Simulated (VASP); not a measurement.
# Band gap of BaO: cutoff, mesh and cell, part 2 of 2

Aim: test what besides the functional moves the gap of BaO. The starting structure is a cell with measured lattice constants from the literature and the atomic positions of a Crystallography Open Database entry. Cell and atoms stay as given unless a step says otherwise.

VASP 6.6.1.

Results so far: reference 1.826 eV; cell and atoms relaxed by LDA 1.703 eV; no band path 1.826 eV.

**5. Bands with a cutoff of 640 eV (continued)**

Level of this step: LDA; plane waves and PAW (Ba_sv, O) (VASP).

Parts of OUTCAR (step 5):

```text
  Total       -0.6959459     -0.6959459     -0.6959459      0.0000000      0.0000000      0.0000000
  in kB      -26.2453257    -26.2453257    -26.2453257      0.0000000      0.0000000      0.0000000
  external PRESSURE =     -26.2453257 kB  Pullay stress =       0.0000000 kB

 POSITION                                       TOTAL-FORCE (eV/Angst)
 -----------------------------------------------------------------------------------
      0.00000      0.00000      0.00000         0.000000      0.000000      0.000000
      2.76950      2.76950      2.76950        -0.000000     -0.000000     -0.000000
 -----------------------------------------------------------------------------------
    total drift:                                0.000000     -0.000000      0.000000

  FREE ENERGIE OF THE ION-ELECTRON SYSTEM (eV)
  ---------------------------------------------------
  free  energy   TOTEN  =       -13.1035400888 eV

  energy  without entropy=      -13.1035400888  energy(sigma->0) =      -13.10354009

[... 1 part as in an earlier step ...]

[... 2 further parts left out ...]
[key lines of the parts left out:]
E-fermi :   1.6602
```

With a cutoff of 640 eV the gap is 1.826 eV, +0.000 eV from the reference.

**6. Bands with a 10×10×10 mesh**

Against step 2 the input has a 10×10×10 mesh.

Input file INCAR:

```
SYSTEM = BaO
PREC = Accurate
ENCUT = 460
EDIFF = 1E-06
NELM = 100
ISMEAR = 0
SIGMA = 0.03
LREAL = .FALSE.
ALGO = Normal
GGA = CA
NBANDS = 20
LORBIT = 11
LWAVE = .FALSE.
LCHARG = .FALSE.
KPAR = 4
LASPH = .TRUE.
```

Input file POSCAR:

```
BaO
1.0
    0.0000000000      2.7695000000      2.7695000000
    2.7695000000      0.0000000000      2.7695000000
    2.7695000000      2.7695000000      0.0000000000
Ba O
1 1
Direct
    0.0000000000      0.0000000000      0.0000000000
    0.5000000000      0.5000000000      0.5000000000
```

Input file KPOINTS:

```
Automatic mesh
0
Gamma
10 10 10
0 0 0
```

Input file KPOINTS_OPT:

```
Line mode
10
Line-mode
Reciprocal
  0.00000000   0.00000000   0.00000000 GAMMA
  0.50000000   0.00000000   0.50000000 X

  0.50000000   0.00000000   0.50000000 X
  0.50000000   0.25000000   0.75000000 W

  0.50000000   0.25000000   0.75000000 W
  0.37500000   0.37500000   0.75000000 K

  0.37500000   0.37500000   0.75000000 K
  0.00000000   0.00000000   0.00000000 GAMMA

  0.00000000   0.00000000   0.00000000 GAMMA
  0.50000000   0.50000000   0.50000000 L

  0.50000000   0.50000000   0.50000000 L
  0.62500000   0.25000000   0.62500000 U

  0.62500000   0.25000000   0.62500000 U
  0.50000000   0.25000000   0.75000000 W

  0.50000000   0.25000000   0.75000000 W
  0.50000000   0.50000000   0.50000000 L

  0.50000000   0.50000000   0.50000000 L
  0.37500000   0.37500000   0.75000000 K

  0.62500000   0.25000000   0.62500000 U
  0.50000000   0.00000000   0.50000000 X
```

The projector-augmented-wave data sets are Ba_sv and O (LDA family, release 64).

Started as:

```bash
$ mpirun -np 4 vasp_std
```

Log:

```text
[... set-up lines as in an earlier step ...]
 entering main loop
       N       E                     dE             d eps       ncg     rms          rms(c)
DAV:   1     0.649819416289E+02    0.64982E+02   -0.69871E+03  1880   0.675E+02
DAV:   2    -0.124628092930E+02   -0.77445E+02   -0.70505E+02  2424   0.164E+02
DAV:   3    -0.156343538949E+02   -0.31715E+01   -0.31444E+01  2416   0.294E+01
DAV:   4    -0.156676906930E+02   -0.33337E-01   -0.33328E-01  2248   0.306E+00
[...]
DAV:  11    -0.131038852578E+02    0.39674E-04   -0.22137E-04  2140   0.101E-01    0.307E-02
DAV:  12    -0.131038780800E+02    0.71778E-05   -0.13440E-05  2124   0.235E-02    0.716E-03
DAV:  13    -0.131038771054E+02    0.97455E-06   -0.14089E-06  2172   0.893E-03
   1 F= -.13103877E+02 E0= -.13103877E+02  d E =-.430271E-12
 Start KPOINTS_OPT (optional k-point list driver)
k-point batch [1-47\100]
       N       E                     dE             ncg
DAV:   1    -0.221511859589E+04   -0.20718E+05     1880
DAV:   2    -0.570950173473E+04   -0.34944E+04     2440
DAV:   3    -0.585239844352E+04   -0.14290E+03     2416
DAV:   4    -0.585405155554E+04   -0.16531E+01     2248
DAV:   5    -0.585407614851E+04   -0.24593E-01     2344
DAV:   6    -0.585407660646E+04   -0.45796E-03     2260
DAV:   7    -0.585407661641E+04   -0.99447E-05     2164
DAV:   8    -0.585407661664E+04   -0.23729E-06     1416
[...]
k-point batch [95-100\100]
       N       E                     dE             ncg
DAV:   1     0.216083621338E+05   -0.36406E+04      240
DAV:   2     0.212082129153E+05   -0.40015E+03      316
DAV:   3     0.211923054383E+05   -0.15907E+02      336
DAV:   4     0.211921799720E+05   -0.12547E+00      292
DAV:   5     0.211921788429E+05   -0.11291E-02      304
DAV:   6     0.211921788288E+05   -0.14091E-04      296
DAV:   7     0.211921788286E+05   -0.19696E-06      256
```

Run time: 17 s. Hardware: 4 MPI ranks of AMD EPYC 9R14 (Zen 4), shared host; peak memory 0.59 GiB; 63 s of CPU time.

OUTCAR, selected parts (step 6):

```text
  Total       -0.7611493     -0.7611493     -0.7611493     -0.0000000      0.0000000      0.0000000
  in kB      -28.7042580    -28.7042580    -28.7042580     -0.0000000      0.0000000      0.0000000
  external PRESSURE =     -28.7042580 kB  Pullay stress =       0.0000000 kB

 POSITION                                       TOTAL-FORCE (eV/Angst)
 -----------------------------------------------------------------------------------
      0.00000      0.00000      0.00000        -0.000000     -0.000000      0.000000
      2.76950      2.76950      2.76950         0.000000      0.000000     -0.000000
 -----------------------------------------------------------------------------------
    total drift:                                0.000000      0.000000      0.000000

  FREE ENERGIE OF THE ION-ELECTRON SYSTEM (eV)
  ---------------------------------------------------
  free  energy   TOTEN  =       -13.1038771054 eV

  energy  without entropy=      -13.1038771054  energy(sigma->0) =      -13.10387711

[... 1 part as in an earlier step ...]

[... 2 further parts left out ...]
[key lines of the parts left out:]
E-fermi :   1.6606
```

With a 10×10×10 mesh the gap is 1.826 eV, +0.000 eV from the reference.

**7. All runs side by side**

| run | gap (eV) | change (eV) | core minutes |
| --- | --- | --- | --- |
| reference | 1.826 | - | 0.787 |
| cell and atoms relaxed by LDA | 1.703 | -0.122 | 0.853 |
| no band path | 1.826 | 0.0 | 0.253 |
| a cutoff of 640 eV | 1.826 | 0.0 | 1.16 |
| a 10×10×10 mesh | 1.826 | 0.0 | 1.15 |

Core minutes are wall time times ranks of the run shown, on a shared host.

**8. What came out**

```json
{
  "reference gap": "1.826 eV",
  "gap with cell and atoms relaxed by LDA": "1.703 eV",
  "gap with no band path": "1.826 eV",
  "gap with a cutoff of 640 eV": "1.826 eV",
  "gap with a 10×10×10 mesh": "1.826 eV"
}
```

Among the runs that read a gap along the path, the one with cell and atoms relaxed by LDA moves it most, by -0.122 eV. On finer settings it changes by +0.000 eV with a cutoff of 640 eV and +0.000 eV with a 10×10×10 mesh. The functional's own error isn't tested here. Further runs on this material are not shown.

[Lines on the potential files, build, host, timing and source positions are cut from VASP's logs without a mark.]

[Logs are printed without paths, hosts, clocks, repeated set-up lines and the standing remarks that a program may print on its own settings, such as how far it seeks lower states.]

[Hosts, paths, dates, database ids (printed as entryN), source tags and the programs' standing remarks are cut or masked in the printed files.]
